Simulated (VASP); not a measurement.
# SbPd: cell size against the level of theory, part 2 of 3

How close do the usual functionals, with and without dispersion, come to the cell of SbPd? LASPH is on for some levels and off for others; the table marks which. The start is a cell from a database of measured crystal structures.

VASP 6.6.1, plane waves and PAW; the level of theory is named at each step.

Still holding for the runs below: The k-mesh is coarse for a metal.

So far. Step 2 (Relaxation with PBEsol): It ends with forces that vanish by symmetry and a pressure of -0.02 GPa. The volume lies +0.1 % from that of the database's start. The conventional cell has a = 4.076 and c = 5.594 Å.

**3. Relaxation with LDA**

This step: LDA; plane waves and PAW (Sb, Pd) (VASP 6.6.1).

LDA, the lowest rung, knows the local density alone.

INCAR

```
SYSTEM = SbPd
PREC = Accurate
ENCUT = 520
EDIFF = 1E-06
NELM = 100
ISMEAR = -1
SIGMA = 0.05
LREAL = .FALSE.
ALGO = Normal
GGA = CA
NBANDS = 21
LORBIT = 11
LWAVE = .FALSE.
LCHARG = .FALSE.
KPAR = 2
IBRION = 2
NSW = 60
ISIF = 3
EDIFFG = -0.01
```

POSCAR

```
SbPd
1.0
    4.0753000000      0.0000000000      0.0000000000
   -2.0376500000      3.5293133280      0.0000000000
    0.0000000000      0.0000000000      5.5910000000
Sb Pd
2 2
Direct
    0.3333333333      0.6666666667      0.2500000000
    0.6666666667      0.3333333333      0.7500000000
    0.0000000000      0.0000000000      0.0000000000
    0.0000000000      0.0000000000      0.5000000000
```

KPOINTS

```
Automatic mesh
0
Gamma
6 6 4
0 0 0
```

PAW data sets: Sb and Pd (PBE family, release 64).

Launch:

```sh
> mpirun -np 2 vasp_std
```

The log of the run:

```text
[banner, memory and clock lines left out]
running    2 mpi-ranks, on    1 nodes
 distrk:  each k-point on    1 cores,    2 groups
 distr:  one band on    1 cores,    1 groups

 POSCAR found type information on POSCAR SbPd
 POSCAR found :  2 types and       4 ions
 [... a notice as in an earlier step ...]

 LDA part: xc-table for (Slater(with rela. corr.)+CA(PZ))
 , standard interpolation
 POSCAR, INCAR and KPOINTS ok, starting setup
 FFT: planning ... GRIDC
 FFT: planning ... GRID_SOFT
 FFT: planning ... GRID
 WAVECAR not read
 entering main loop
       N       E                     dE             d eps       ncg     rms          rms(c)
DAV:   1     0.171700543106E+03    0.17170E+03   -0.12638E+04   882   0.125E+03
DAV:   2    -0.181688773236E+02   -0.18987E+03   -0.17988E+03   987   0.258E+02
DAV:   3    -0.251152740038E+02   -0.69464E+01   -0.67610E+01  1064   0.530E+01
DAV:   4    -0.252024481031E+02   -0.87174E-01   -0.87098E-01   977   0.626E+00
DAV:   5    -0.252042295484E+02   -0.17814E-02   -0.17812E-02  1032   0.948E-01    0.109E+01
DAV:   6    -0.247454037888E+02    0.45883E+00   -0.25314E+00   922   0.147E+01    0.468E+00
DAV:   7    -0.246167371042E+02    0.12867E+00   -0.43327E-01   942   0.673E+00    0.325E+00
DAV:   8    -0.245752589988E+02    0.41478E-01   -0.11799E-01   972   0.266E+00    0.296E-01
DAV:   9    -0.245743838539E+02    0.87514E-03   -0.32624E-03   957   0.412E-01    0.211E-01
DAV:  10    -0.245740909779E+02    0.29288E-03   -0.97905E-04   977   0.209E-01    0.277E-02
DAV:  11    -0.245740804844E+02    0.10493E-04   -0.90677E-05  1027   0.868E-02    0.179E-02
DAV:  12    -0.245740802442E+02    0.24025E-06   -0.77252E-06   982   0.249E-02
   1 F= -.24574080E+02 E0= -.24568471E+02  d E =-.245741E+02
 curvature:   0.00 expect dE= 0.000E+00 dE for cont linesearch  0.000E+00
 trial: gam= 0.00000 g(F)=  0.882E-47 g(S)=  0.476E-01 ort = 0.000E+00 (trialstep = 0.100E+01)
 search vector abs. value=  0.476E-01
 bond charge predicted
       N       E                     dE             d eps       ncg     rms          rms(c)
DAV:   1    -0.251485392878E+02   -0.57446E+00   -0.86251E+00   917   0.268E+01    0.559E+00
DAV:   2    -0.246840328182E+02    0.46451E+00   -0.36201E+00   932   0.182E+01    0.203E+00
DAV:   3    -0.245761093924E+02    0.10792E+00   -0.30685E-01   922   0.593E+00    0.615E-01
DAV:   4    -0.245660735994E+02    0.10036E-01   -0.48721E-02   940   0.104E+00    0.241E-01
DAV:   5    -0.245651448799E+02    0.92872E-03   -0.44573E-03   960   0.635E-01    0.195E-01
DAV:   6    -0.245653114299E+02   -0.16655E-03   -0.50059E-04   952   0.181E-01    0.486E-02
DAV:   7    -0.245652422348E+02    0.69195E-04   -0.20561E-04   955   0.144E-01    0.654E-03
DAV:   8    -0.245652444684E+02   -0.22336E-05   -0.18722E-05   967   0.249E-02    0.857E-03
DAV:   9    -0.245652443876E+02    0.80845E-07   -0.92910E-07   486   0.641E-03
   2 F= -.24565244E+02 E0= -.24560891E+02  d E =0.883586E-02
 trial-energy change:    0.008836  1 .order    0.009975   -0.047569    0.067519
 step:   0.4279(harm=  0.4133)  dis= 0.00000  next Energy=   -24.584346 (dE=-0.103E-01)
 bond charge predicted
       N       E                     dE             d eps       ncg     rms          rms(c)
DAV:   1    -0.247754385094E+02   -0.21019E+00   -0.28144E+00   917   0.155E+01    0.298E+00
DAV:   2    -0.246190770269E+02    0.15636E+00   -0.10847E+00   927   0.105E+01    0.126E+00
DAV:   3    -0.245877695743E+02    0.31307E-01   -0.94528E-02   917   0.312E+00    0.516E-01
DAV:   4    -0.245845354366E+02    0.32341E-02   -0.13679E-02   950   0.532E-01    0.118E-01
DAV:   5    -0.245844172858E+02    0.11815E-03   -0.93515E-04   950   0.287E-01    0.846E-02
DAV:   6    -0.245844422967E+02   -0.25011E-04   -0.20933E-04   942   0.128E-01    0.177E-02
DAV:   7    -0.245844324812E+02    0.98155E-05   -0.32869E-05   912   0.551E-02    0.408E-03
DAV:   8    -0.245844326755E+02   -0.19432E-06   -0.23924E-06   814   0.114E-02
   3 F= -.24584433E+02 E0= -.24579468E+02  d E =-.103524E-01
 curvature:  -0.21 expect dE=-0.185E-05 dE for cont linesearch -0.159E-05
 trial: gam=-0.01254 g(F)=  0.154E-47 g(S)=  0.894E-05 ort = 0.606E-03 (trialstep = 0.886E+00)
 search vector abs. value=  0.124E-05
 reached required accuracy - stopping structural energy minimisation
```

Run time: 18 s. Hardware: 2 MPI ranks of Intel Xeon 6975P-C (Granite Rapids), shared host; peak memory 0.36 GiB; 35 s of CPU time.

Parts of OUTCAR (step 3):

```text
 Found     21 irreducible k-points:

   NELECT =      30.0000    total number of electrons

 E-fermi :   9.6097

 k-point     1 :       0.0000    0.0000    0.0000
  band No.  band energies     occupation
    ...
      9       6.1042      2.00000
     10       6.1042      2.00000
     11       7.1706      2.00000
     12       7.1706      2.00000
     13       9.5214      1.70775
     14      10.1860      0.00002
     15      10.1860      0.00002
     16      12.2939      0.00000
     17      12.7440      0.00000
     18      12.8712      0.00000
    ...

 k-point     2 :       0.1667    0.0000    0.0000
  band No.  band energies     occupation
    ...
     11       7.1281      2.00000
     12       7.1740      2.00000
     13       8.5620      2.00000
     14       9.3548      1.98785
     15       9.4939      1.82014
     16      11.2652      0.00000
     17      12.3833      0.00000
     18      12.9783      0.00000
     19      14.0689      0.00000
     20      15.7932      0.00000
    ...

  Total       -0.0187262     -0.0187262     -0.0063314      0.0000000      0.0000000      0.0000000
  in kB       -0.3797983     -0.3797983     -0.1284119      0.0000000      0.0000000      0.0000000
  external PRESSURE =      -0.2960028 kB  Pullay stress =       0.0000000 kB

  energy-cutoff  :      520.00
  volume of cell :       79.00
      direct lattice vectors                 reciprocal lattice vectors
     4.051183352  0.000000000  0.000000000     0.246841457  0.142513981  0.000000000
    -2.025591676  3.508427698 -0.000000000     0.000000000  0.285027963  0.000000000
     0.000000000  0.000000000  5.557928311    -0.000000000  0.000000000  0.179923156

 POSITION                                       TOTAL-FORCE (eV/Angst)
 -----------------------------------------------------------------------------------
     -0.00000      2.33895      1.38948        -0.000000     -0.000000      0.000000
      2.02559      1.16948      4.16845         0.000000      0.000000      0.000000
      0.00000      0.00000      0.00000         0.000000     -0.000000      0.000000
      0.00000      0.00000      2.77896         0.000000     -0.000000      0.000000
 -----------------------------------------------------------------------------------
    total drift:                               -0.000000      0.000000     -0.000000

  FREE ENERGIE OF THE ION-ELECTRON SYSTEM (eV)
  ---------------------------------------------------
  free  energy   TOTEN  =       -24.5844326755 eV

  energy  without entropy=      -24.5745039245  energy(sigma->0) =      -24.57946830

 total charge
# of ion       s       p       d       tot
------------------------------------------
    1        1.162   1.192   0.064   2.418
    2        1.162   1.192   0.064   2.418
    3        0.478   0.544   8.631   9.654
    4        0.478   0.544   8.631   9.654
--------------------------------------------------
tot          3.280   3.473  17.390  24.143

[... 9 parts as in an earlier step ...]

[... 5 further parts left out ...]
```

CONTCAR:

```
SbPd
   1.00000000000000
     4.0511833523281071    0.0000000000000000    0.0000000000000000
    -2.0255916761640536    3.5084276984627802   -0.0000000000000000
     0.0000000000000000    0.0000000000000000    5.5579283114614855
  Sb              Pd
     2     2
Direct
     0.3333333332999970    0.6666666667000030    0.2500000000000000
     0.6666666667000030    0.3333333332999970    0.7500000000000000
     0.0000000000000000    0.0000000000000000    0.0000000000000000
     0.0000000000000000    0.0000000000000000    0.5000000000000000
```

The PAW data sets were made with PBE, though LDA sets exist; this is a small mismatch.

Step by step:

```csv
step,energy less that of the first step (eV),largest force (eV/Å),pressure (GPa),volume (Å³)
1,0.0000,0.0000,-2.28,80.42
2,0.0088,0.0000,3.38,77.13
3,-0.0104,0.0000,-0.03,79.00
```

```csv
"conventional cell, symmetrised",before,after,change
a (Å),4.075,4.051,-0.6 %
b (Å),4.075,4.051,-0.6 %
c (Å),5.591,5.558,-0.6 %
volume (Å³/atom),20.10,19.75,-1.8 %
```

The relaxed structure:

```cif
data_structure
_symmetry_space_group_name_H-M 'P 1'
_symmetry_Int_Tables_number 1
_cell_length_a 4.0512
_cell_length_b 4.0512
_cell_length_c 5.5579
_cell_angle_alpha 90.000
_cell_angle_beta 90.000
_cell_angle_gamma 120.000
_cell_volume 79.00
loop_
_atom_site_label
_atom_site_type_symbol
_atom_site_fract_x
_atom_site_fract_y
_atom_site_fract_z
_atom_site_occupancy
Sb1 Sb 0.33333 0.66667 0.25000 1
Sb2 Sb 0.66667 0.33333 0.75000 1
Pd3 Pd 0.00000 0.00000 0.00000 1
Pd4 Pd 0.00000 0.00000 0.50000 1
```

Numbers from this step:

- free energy (TOTEN): -24.58 eV
- energy at zero smearing: -24.58 eV
- Fermi energy: 9.610 eV
- pressure: -0.02960 GPa
- SCF cycles over all ionic steps: 29

It ends at 19.75 Å³/atom, -1.8 % from the start, with -0.03 GPa left. The conventional cell has a = 4.051 and c = 5.558 Å.

**4. Relaxation with PBE**

This step: PBE; plane waves and PAW (Sb, Pd) (VASP 6.6.1).

PBE, the usual starting point, adds the gradient of the density.

Edit INCAR of step 3 so:

```diff
@@ -9,3 +9,3 @@
 ALGO = Normal
-GGA = CA
+GGA = PE
 NBANDS = 21
```

POSCAR is that of step 3.

KPOINTS is that of step 3.

Launch:

```sh
> mpirun -np 2 vasp_std
```

The log of the run:

```text
[banner, memory and clock lines left out]
running    2 mpi-ranks, on    1 nodes
[...]
LDA part: xc-table for (Slater+PW92), standard interpolation
 POSCAR, INCAR and KPOINTS ok, starting setup
[...]
entering main loop
       N       E                     dE             d eps       ncg     rms          rms(c)
DAV:   1     0.175182326021E+03    0.17518E+03   -0.12672E+04   882   0.125E+03
DAV:   2    -0.138949623361E+02   -0.18908E+03   -0.17931E+03   995   0.258E+02
DAV:   3    -0.206429155070E+02   -0.67480E+01   -0.65765E+01  1061   0.523E+01
DAV:   4    -0.207273081491E+02   -0.84393E-01   -0.84323E-01   972   0.620E+00
[...]
DAV:  11    -0.203915979341E+02    0.98333E-05   -0.44834E-05  1055   0.624E-02    0.131E-02
DAV:  12    -0.203916029119E+02   -0.49778E-05   -0.10149E-05   957   0.203E-02    0.697E-03
DAV:  13    -0.203916020649E+02    0.84698E-06   -0.27987E-07   661   0.366E-03
   1 F= -.20391602E+02 E0= -.20386113E+02  d E =-.203916E+02
[... from here on, the cycles between the ionic steps are left out ...]
   2 F= -.20385225E+02 E0= -.20377327E+02  d E =0.637699E-02
   3 F= -.20455552E+02 E0= -.20448661E+02  d E =-.639494E-01
   4 F= -.20455547E+02 E0= -.20448677E+02  d E =-.639448E-01
   5 F= -.20456173E+02 E0= -.20449537E+02  d E =-.626036E-03
   6 F= -.20456543E+02 E0= -.20450352E+02  d E =-.996356E-03
   7 F= -.20456549E+02 E0= -.20450316E+02  d E =-.100208E-02
[...]
reached required accuracy - stopping structural energy minimisation
```

Elapsed: 37 s, on 2 MPI ranks; peak memory 0.4 GiB; 73 s of CPU time.

Parts of OUTCAR (step 4):

```text
  Total        0.0399131      0.0399131      0.0356206      0.0000000      0.0000000     -0.0000000
  in kB        0.7590955      0.7590955      0.6774580      0.0000000      0.0000000     -0.0000000
  external PRESSURE =       0.7318830 kB  Pullay stress =       0.0000000 kB

 POSITION                                       TOTAL-FORCE (eV/Angst)
 -----------------------------------------------------------------------------------
     -0.00000      2.38078      1.43014         0.000000     -0.000000      0.000000
      2.06182      1.19039      4.29042        -0.000000      0.000000      0.000000
      0.00000      0.00000      0.00000        -0.000000     -0.000000      0.000000
     -0.00000     -0.00000      2.86028         0.000000     -0.000000      0.000000
 -----------------------------------------------------------------------------------
    total drift:                               -0.000000      0.000000     -0.000000

  FREE ENERGIE OF THE ION-ELECTRON SYSTEM (eV)
  ---------------------------------------------------
  free  energy   TOTEN  =       -20.4565489223 eV

  energy  without entropy=      -20.4440827030  energy(sigma->0) =      -20.45031581

[... 2 parts as in an earlier step ...]

[... 2 further parts left out ...]
[key lines of the parts left out:]
E-fermi :   8.8928
```

The steps of the relaxation:

```csv
step,energy less that of the first step (eV),largest force (eV/Å),pressure (GPa),volume (Å³)
1,0.0000,0.0000,5.55,80.42
2,0.0064,0.0000,-4.75,88.80
3,-0.0639,0.0000,-0.05,84.33
4,-0.0639,0.0000,0.05,84.25
5,-0.0646,0.0000,0.06,84.25
6,-0.0649,0.0000,0.07,84.24
7,-0.0649,0.0000,0.07,84.24
```

```csv
"conventional cell, symmetrised",before,after,change
a (Å),4.075,4.124,+1.2 %
b (Å),4.075,4.124,+1.2 %
c (Å),5.591,5.721,+2.3 %
volume (Å³/atom),20.10,21.06,+4.8 %
```

Final coordinates:

```xyz
4
Lattice="4.1236 0.0000 0.0000 -2.0618 3.5712 0.0000 0.0000 0.0000 5.7206" Properties=species:S:1:pos:R:3 pbc="T T T"
Sb    0.0000    2.3808    1.4301
Sb    2.0618    1.1904    4.2904
Pd    0.0000    0.0000    0.0000
Pd    0.0000    0.0000    2.8603
```

It ends at 21.06 Å³/atom, +4.8 % from the start, with 0.07 GPa left. The conventional cell has a = 4.124 and c = 5.721 Å.

**5. Relaxation with r2SCAN**

This step: r2SCAN; plane waves and PAW (Sb, Pd) (VASP 6.6.1).

r2SCAN adds the kinetic-energy density, costs more than a GGA and is run with LASPH.

Edit INCAR of step 4 so:

```diff
@@ -9,3 +9,4 @@
 ALGO = Normal
-GGA = PE
+METAGGA = R2SCAN
+LASPH = .TRUE.
 NBANDS = 21
```

POSCAR is that of step 4.

KPOINTS is that of step 4.

Launch:

```sh
> mpirun -np 2 vasp_std
```

The log of the run:

```text
[banner, memory and clock lines left out]
running    2 mpi-ranks, on    1 nodes
[...]
[... a notice as in an earlier step ...]

 LDA part: xc-table for (None), standard interpolation
 POSCAR, INCAR and KPOINTS ok, starting setup
[...]
entering main loop
       N       E                     dE             d eps       ncg     rms          rms(c)
DAV:   1     0.976860433986E+02    0.97686E+02   -0.13112E+04   882   0.130E+03
DAV:   2    -0.989662561080E+02   -0.19665E+03   -0.18659E+03   995   0.267E+02
DAV:   3    -0.106007093648E+03   -0.70408E+01   -0.68654E+01  1064   0.545E+01
DAV:   4    -0.106103791670E+03   -0.96698E-01   -0.96612E-01  1009   0.661E+00
[...]
DAV:  12    -0.990603162873E+02    0.81897E-04   -0.21082E-04   947   0.151E-01    0.981E-03
DAV:  13    -0.990603152304E+02    0.10569E-05   -0.18402E-05  1012   0.263E-02    0.622E-03
DAV:  14    -0.990603151948E+02    0.35652E-07   -0.54461E-07   531   0.688E-03
   1 F= -.99060315E+02 E0= -.99056413E+02  d E =-.990603E+02
[... from here on, the cycles between the ionic steps are left out ...]
   2 F= -.99052224E+02 E0= -.99046831E+02  d E =0.809079E-02
   3 F= -.99079537E+02 E0= -.99075083E+02  d E =-.192215E-01
   4 F= -.99080137E+02 E0= -.99075604E+02  d E =-.600341E-03
   5 F= -.99080314E+02 E0= -.99075696E+02  d E =-.776799E-03
[...]
reached required accuracy - stopping structural energy minimisation
```

The job ended after 1.9 min (2 MPI ranks; peak memory 0.43 GiB; 3.9 min of CPU time).

(Continued in part 3 of 3.)

[Lines on the potential files, build, host, timing and source positions are cut from VASP's logs without a mark.]

[Logs are printed without paths, hosts, clocks, repeated set-up lines and the standing remarks that a program may print on its own settings, such as how far it seeks lower states.]

[Hosts, paths, dates, database ids (printed as entryN), source tags and the programs' standing remarks are cut or masked in the printed files.]

[A measured line is paired with the nearest computed mode of its activity, which favours agreement.]

[In band tables of VASP the shares of atoms and orbitals are scaled to a sum of 1 inside the atoms' spheres.]
